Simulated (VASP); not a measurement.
# NaWO3 (Amm2) in VASP: single point with PBEsol

Aim: the single point of NaWO3 with PBEsol.

All numbers are computed with VASP 6.6.1; they aren't measurements. Logs are shortened: lines on timing, memory, paths and dates and some standing lists are left out, and cuts for length are marked.

### 1 The cell of the first run

Symmetry: Amm2, No. 38, orthorhombic system. Conventional cell: a = 3.850 Å, b = 5.445 Å, c = 5.445 Å, α = 90.00°, β = 90.00°, γ = 90.00°. Na (site symmetry mm2) has 6 W at 2.69 to 3.44 Å and 12 O at 2.72 Å within 3.5 Å. W (site symmetry mm2) has 2 O at 1.45 Å within 1.9 Å. Within 1.9 Å of O (site symmetry m) lie 1 W at 1.45 Å. Within 2.8 Å of O (site symmetry mm2) lie 2 W at 2.10 Å and 4 Na at 2.72 Å and 8 O at 2.72 Å.

### 2 Single point, PBEsol (atom 2 (W) moved by (-0.600, -0.600) A along x and z)

The input, INCAR:

```
SYSTEM = NaWO3
PREC = Accurate
ENCUT = 520
EDIFF = 1E-6
ISMEAR = 0
SIGMA = 0.15
LREAL = .FALSE.
LASPH = .TRUE.
NELM = 80
ALGO = Normal
ISIF = 2
LWAVE = .FALSE.
LCHARG = .FALSE.
GGA = PS
NBANDS = 28
```

The input, KPOINTS:

```
regular mesh
0
G
  12 12 12
  0 0 0
```

The input, POSCAR:

```
NaWO3
1.0
    3.8500000000      0.0000000000      0.0000000000
    0.0000000000      3.8500000000      0.0000000000
    0.0000000000      0.0000000000      3.8500000000
Na W O
1 1 3
Direct
    0.0000000000      0.0000000000      0.0000000000
    0.3441558442      0.5000000000      0.3441558442
    0.5000000000      0.5000000000      0.0000000000
    0.0000000000      0.5000000000      0.5000000000
    0.5000000000      0.0000000000      0.5000000000
```

Potentials or basis: VASP PAW PBE potentials, release 64 (Na_pv, W_sv, O).

The run is started by

```
> cat potpaw_PBE.64/Na_pv/POTCAR potpaw_PBE.64/W_sv/POTCAR potpaw_PBE.64/O/POTCAR > POTCAR
> mpirun -np 1 vasp_std > vasp.out
```

OUTCAR:

```text
SYSTEM = NaWO3
   PREC = Accurate
   ENCUT = 520
   EDIFF = 1E-6
   ISMEAR = 0
   LREAL = .FALSE.
   LASPH = .TRUE.
   NELM = 80
   ISIF = 2
   GGA = PS

 ion  position               nearest neighbor table
   1  0.000  0.000  0.000-   2 2.69   2 2.69
   2  0.344  0.500  0.344-   3 1.45   4 1.45   5 2.10   5 2.10   4 2.60   3 2.60   1 2.69   1 2.69

   3  0.500  0.500  0.000-   2 1.45   2 2.60
   4  0.000  0.500  0.500-   2 1.45   2 2.60
   5  0.500  0.000  0.500-   2 2.10   2 2.10

  LATTYP: Found a simple cubic cell.
 ALAT       =     3.8500000000

  Lattice vectors:

 A1 = (   3.8500000000,   0.0000000000,   0.0000000000)
 A2 = (   0.0000000000,   3.8500000000,   0.0000000000)
 A3 = (   0.0000000000,   0.0000000000,   3.8500000000)

Analysis of symmetry for initial positions (statically):
=====================================================================
 Subroutine PRICEL returns:
 Original cell was already a primitive cell.

 Routine SETGRP: Setting up the symmetry group for a
 simple cubic supercell.

 Subroutine GETGRP returns: Found  4 space group operations
 (whereof  4 operations were pure point group operations)
 out of a pool of 48 trial point group operations.

The static configuration has the point symmetry C_2v.

Analysis of symmetry for dynamics (positions and initial velocities):
=====================================================================
 Subroutine PRICEL returns:
 Original cell was already a primitive cell.

 Routine SETGRP: Setting up the symmetry group for a
 simple cubic supercell.

 Subroutine GETGRP returns: Found  4 space group operations
 (whereof  4 operations were pure point group operations)
 out of a pool of 48 trial point group operations.

The dynamic configuration has the point symmetry C_2v.

 Subroutine INISYM returns: Found  4 space group operations
 (whereof  4 operations are pure point group operations),
 and found     1 'primitive' translations

----------------------------------------------------------------------------------------

                                     Primitive cell

  volume of cell :      57.0666

  direct lattice vectors                    reciprocal lattice vectors
[... 86 lines left out ...]
   ICHARG =      2    charge: 1-file 2-atom 10-const
   ISPIN  =      1    spin polarized calculation?
   LNONCOLLINEAR =      F non collinear calculations
   LSORBIT =      F    spin-orbit coupling
   LASPH  =      T    aspherical Exc in radial PAW
   ENCUT  =  520.0 eV  38.22 Ry    6.18 a.u.   7.16  7.16  7.16*2*pi/ulx,y,z
   NELM   =     80;   NELMIN=  2; NELMDL= -5     # of ELM steps
   EDIFF  = 0.1E-05   stopping-criterion for ELM
   LREAL  =      F    real-space projection
   EDIFFG = 0.1E-04   stopping-criterion for IOM
   NSW    =      0    number of steps for IOM
   IBRION =     -1    ionic relax: 0-MD 1-quasi-New 2-CG
   NFREE  =      0    steps in history (QN), initial steepest desc. (CG)
   ISIF   =      2    stress and relaxation
   ISYM   =      2    0-nonsym 1-usesym 2-fastsym
   POTIM  = 0.5000    time-step for ionic-motion
   TEBEG  =    0.0;   TEEND  =   0.0 temperature during run
   PSTRESS=    0.0 pullay stress
   NELECT =      39.0000    total number of electrons
   NUPDOWN=      -1.0000    fix difference up-down
   EMIN   =  10.00;   EMAX   =-10.00  energy-range for DOS
   EFERMI =   0.00;   METHOD = LEGACY
   ISMEAR =     0;   SIGMA  =   0.15  broadening in eV -4-tet -1-fermi 0-gaus
   EFERMI_NEDOS =   21; number of points for ismear=-14 and -15
   IALGO  =     38    algorithm
   IMIX   =      4    mixing-type and parameters
     AMIX     =   0.40;   BMIX     =  1.00
     AMIX_MAG =   1.60;   BMIX_MAG =  1.00
  volume/ion in A,a.u.               =      11.41        77.02
  Fermi-wavevector in a.u.,A,eV,Ry     =   1.442012  2.725008 28.291948  2.079400
  Thomas-Fermi vector in A             =   2.560580
   LORBIT       =      0    0 simple, 1 ext, 2 COOP (PROOUT), +10 PAW based schemes
   GGA     = PS    functional components
   LHFCALC =     F    Hartree Fock is set to
   AEXX    =    0.0000 exact exchange contribution
   IVDW    =     0    specifies the selected vdW correction
   LEPSILON=     F    determine dielectric tensor
   LRPA    =     F    only Hartree local field effects (RPA)
 non-spin polarized calculation
 Gauss-broadening in eV      SIGMA  =   0.15
  energy-cutoff  :      520.00
  volume of cell :       57.07
 maximum number of plane-waves:      1568
 NGX is ok and might be reduce to    30
   NGX = 15   NGY = 15   NGZ = 15

 number of electron      39.0000036 magnetization

 Free energy of the ion-electron system (eV)
  ---------------------------------------------------
  ext. energy  EPLUGINS =         0.00000000
  ---------------------------------------------------
  free energy    TOTEN  =       -28.31710688 eV

  energy without entropy =      -28.29817539  energy(sigma->0) =      -28.30764113

 E-fermi :   7.0110     XC(G=0): -11.0540

 val. band max:        7.0098123995   @ k =   0.1667   0.0000   0.1667
 cond. band min:       7.0113680037   @ k =   0.5000   0.0833   0.5000
 fundamental gap:      0.0015556041
 Fermi energy:         7.0109611733

 k-point     1 :       0.0000    0.0000    0.0000
  band No.  band energies     occupation
      1     -69.1217      2.00000
      2     -36.6808      2.00000
      3     -33.6174      2.00000
      4     -33.0769      2.00000
      5     -18.7749      2.00000
      6     -18.6915      2.00000
[... 733 lines left out ...]
     27      15.2392      0.00000
     28      16.7331      0.00000

 [... further k-points ...]
[... 5 lines left out ...]
  --------------------------------------------------------------------------------------
  -------------------------------------------------------------------------------------
  Total       53.8814594      1.2088526     53.8814594      0.0000000      0.0000000    -36.7986585
  in kB     1512.7520279     33.9392097   1512.7520279      0.0000000      0.0000000  -1033.1428659
  external PRESSURE =    1019.8144219 kB  Pullay stress =       0.0000000 kB

 VOLUME and BASIS-vectors are now :
 -----------------------------------------------------------------------------
  energy-cutoff  :      520.00
  volume of cell :       57.07
      direct lattice vectors                 reciprocal lattice vectors
     3.850000000  0.000000000  0.000000000     0.259740260  0.000000000  0.000000000
     0.000000000  3.850000000  0.000000000     0.000000000  0.259740260  0.000000000
     0.000000000  0.000000000  3.850000000     0.000000000  0.000000000  0.259740260

 POSITION                                       TOTAL-FORCE (eV/Angst)
 -----------------------------------------------------------------------------------
      0.00000      0.00000      0.00000        -1.570603     -0.000000     -1.570603
      1.32500      1.92500      1.32500        25.838708     -0.000000     25.838708
      1.92500      1.92500      0.00000        11.971456      0.000000    -34.767176
      0.00000      1.92500      1.92500       -34.767176     -0.000000     11.971456
      1.92500      0.00000      1.92500        -1.472386     -0.000000     -1.472386
 -----------------------------------------------------------------------------------
    total drift:                                0.000412      0.000000      0.000411

  FREE ENERGIE OF THE ION-ELECTRON SYSTEM (eV)
  ---------------------------------------------------
  free  energy   TOTEN  =       -28.3171068766 eV

  energy  without entropy=      -28.2981753897  energy(sigma->0) =      -28.30764113
```

stdout:

```text
POSCAR found type information on POSCAR NaW O
 POSCAR found :  3 types and       5 ions
 scaLAPACK will be used
 -----------------------------------------------------------------------------
|                                                                             |
|                                                                             |
|     You enforced a specific xc type in the INCAR file but a different       |
|     I HOPE YOU KNOW WHAT YOU ARE DOING!                                     |
|                                                                             |
 -----------------------------------------------------------------------------

 LDA part: xc-table for (Slater+PW92), standard interpolation
 POSCAR, INCAR and KPOINTS ok, starting setup
 FFT: planning ... GRIDC
 FFT: planning ... GRID_SOFT
 FFT: planning ... GRID
 WAVECAR not read
 entering main loop
```

Run time: 12 min. Hardware: 1 thread of Intel Xeon Platinum 8259CL at 2.50GHz (Skylake/Cascade Lake), shared host; peak memory 0.5 GiB.

What came out:

```
Free energy            : -28.3171 eV
Pressure               : 102.0 GPa
Largest force          : 36.771 eV/Å
Band gap on the k mesh : zero (an odd number of electrons rules out a gap without spin polarisation)
```

Forces on the atoms (eV/Å):
```
Na   -1.571   0.000  -1.571
W    25.839   0.000  25.839
O    11.971   0.000 -34.767
O   -34.767   0.000  11.971
O    -1.472   0.000  -1.472
```

Stress tensor (GPa, compression positive):
```
 151.28    0.00 -103.31
   0.00    3.39    0.00
-103.31    0.00  151.28
```

Levels at points of the mesh, in eV from the Fermi level:
| k point | band 16 | band 17 | band 18 | band 19 | band 20 | band 21 | band 22 | band 23 | band 24 | band 25 |
| --- | --- | --- | --- | --- | --- | --- | --- | --- | --- | --- |
| (0.00, 0.00, 0.00) | -6.46 | -5.70 | -4.41 | -3.51 | -0.39 | 1.24 | 1.81 | 2.98 | 6.48 | 6.99 |
| (0.50, 0.00, 0.00) | -5.96 | -5.70 | -4.85 | -4.40 | 0.69 | 1.73 | 1.79 | 3.52 | 4.64 | 5.42 |
| (0.00, 0.50, 0.00) | -5.99 | -4.60 | -4.52 | -3.80 | -0.39 | 0.35 | 2.01 | 3.94 | 4.27 | 6.70 |
| (0.50, 0.50, 0.00) | -6.42 | -4.67 | -4.60 | -3.96 | -0.42 | 0.72 | 2.52 | 3.88 | 5.15 | 5.72 |
| (0.50, 0.00, 0.50) | -5.63 | -5.24 | -5.12 | -3.82 | -0.01 | 1.46 | 1.98 | 4.42 | 5.26 | 5.46 |
| (0.50, 0.50, 0.50) | -6.99 | -4.35 | -4.17 | -3.78 | -0.90 | -0.14 | 3.19 | 4.46 | 4.83 | 6.17 |

Caveat: the cell differs from its parent crystal (atom 2 (W) moved by (-0.600, -0.600) A along x and z); atoms lie so close that the PAW spheres overlap strongly, which falsifies energies and pressures; the cell stands under pressure; the PAW data sets were made with another functional, which shifts forces and pressure a little; spin-orbit coupling is left out, which moves the levels of the heavy elements; an odd number of electrons without spin polarisation forces a metal; a magnetic or distorted state may lie lower.
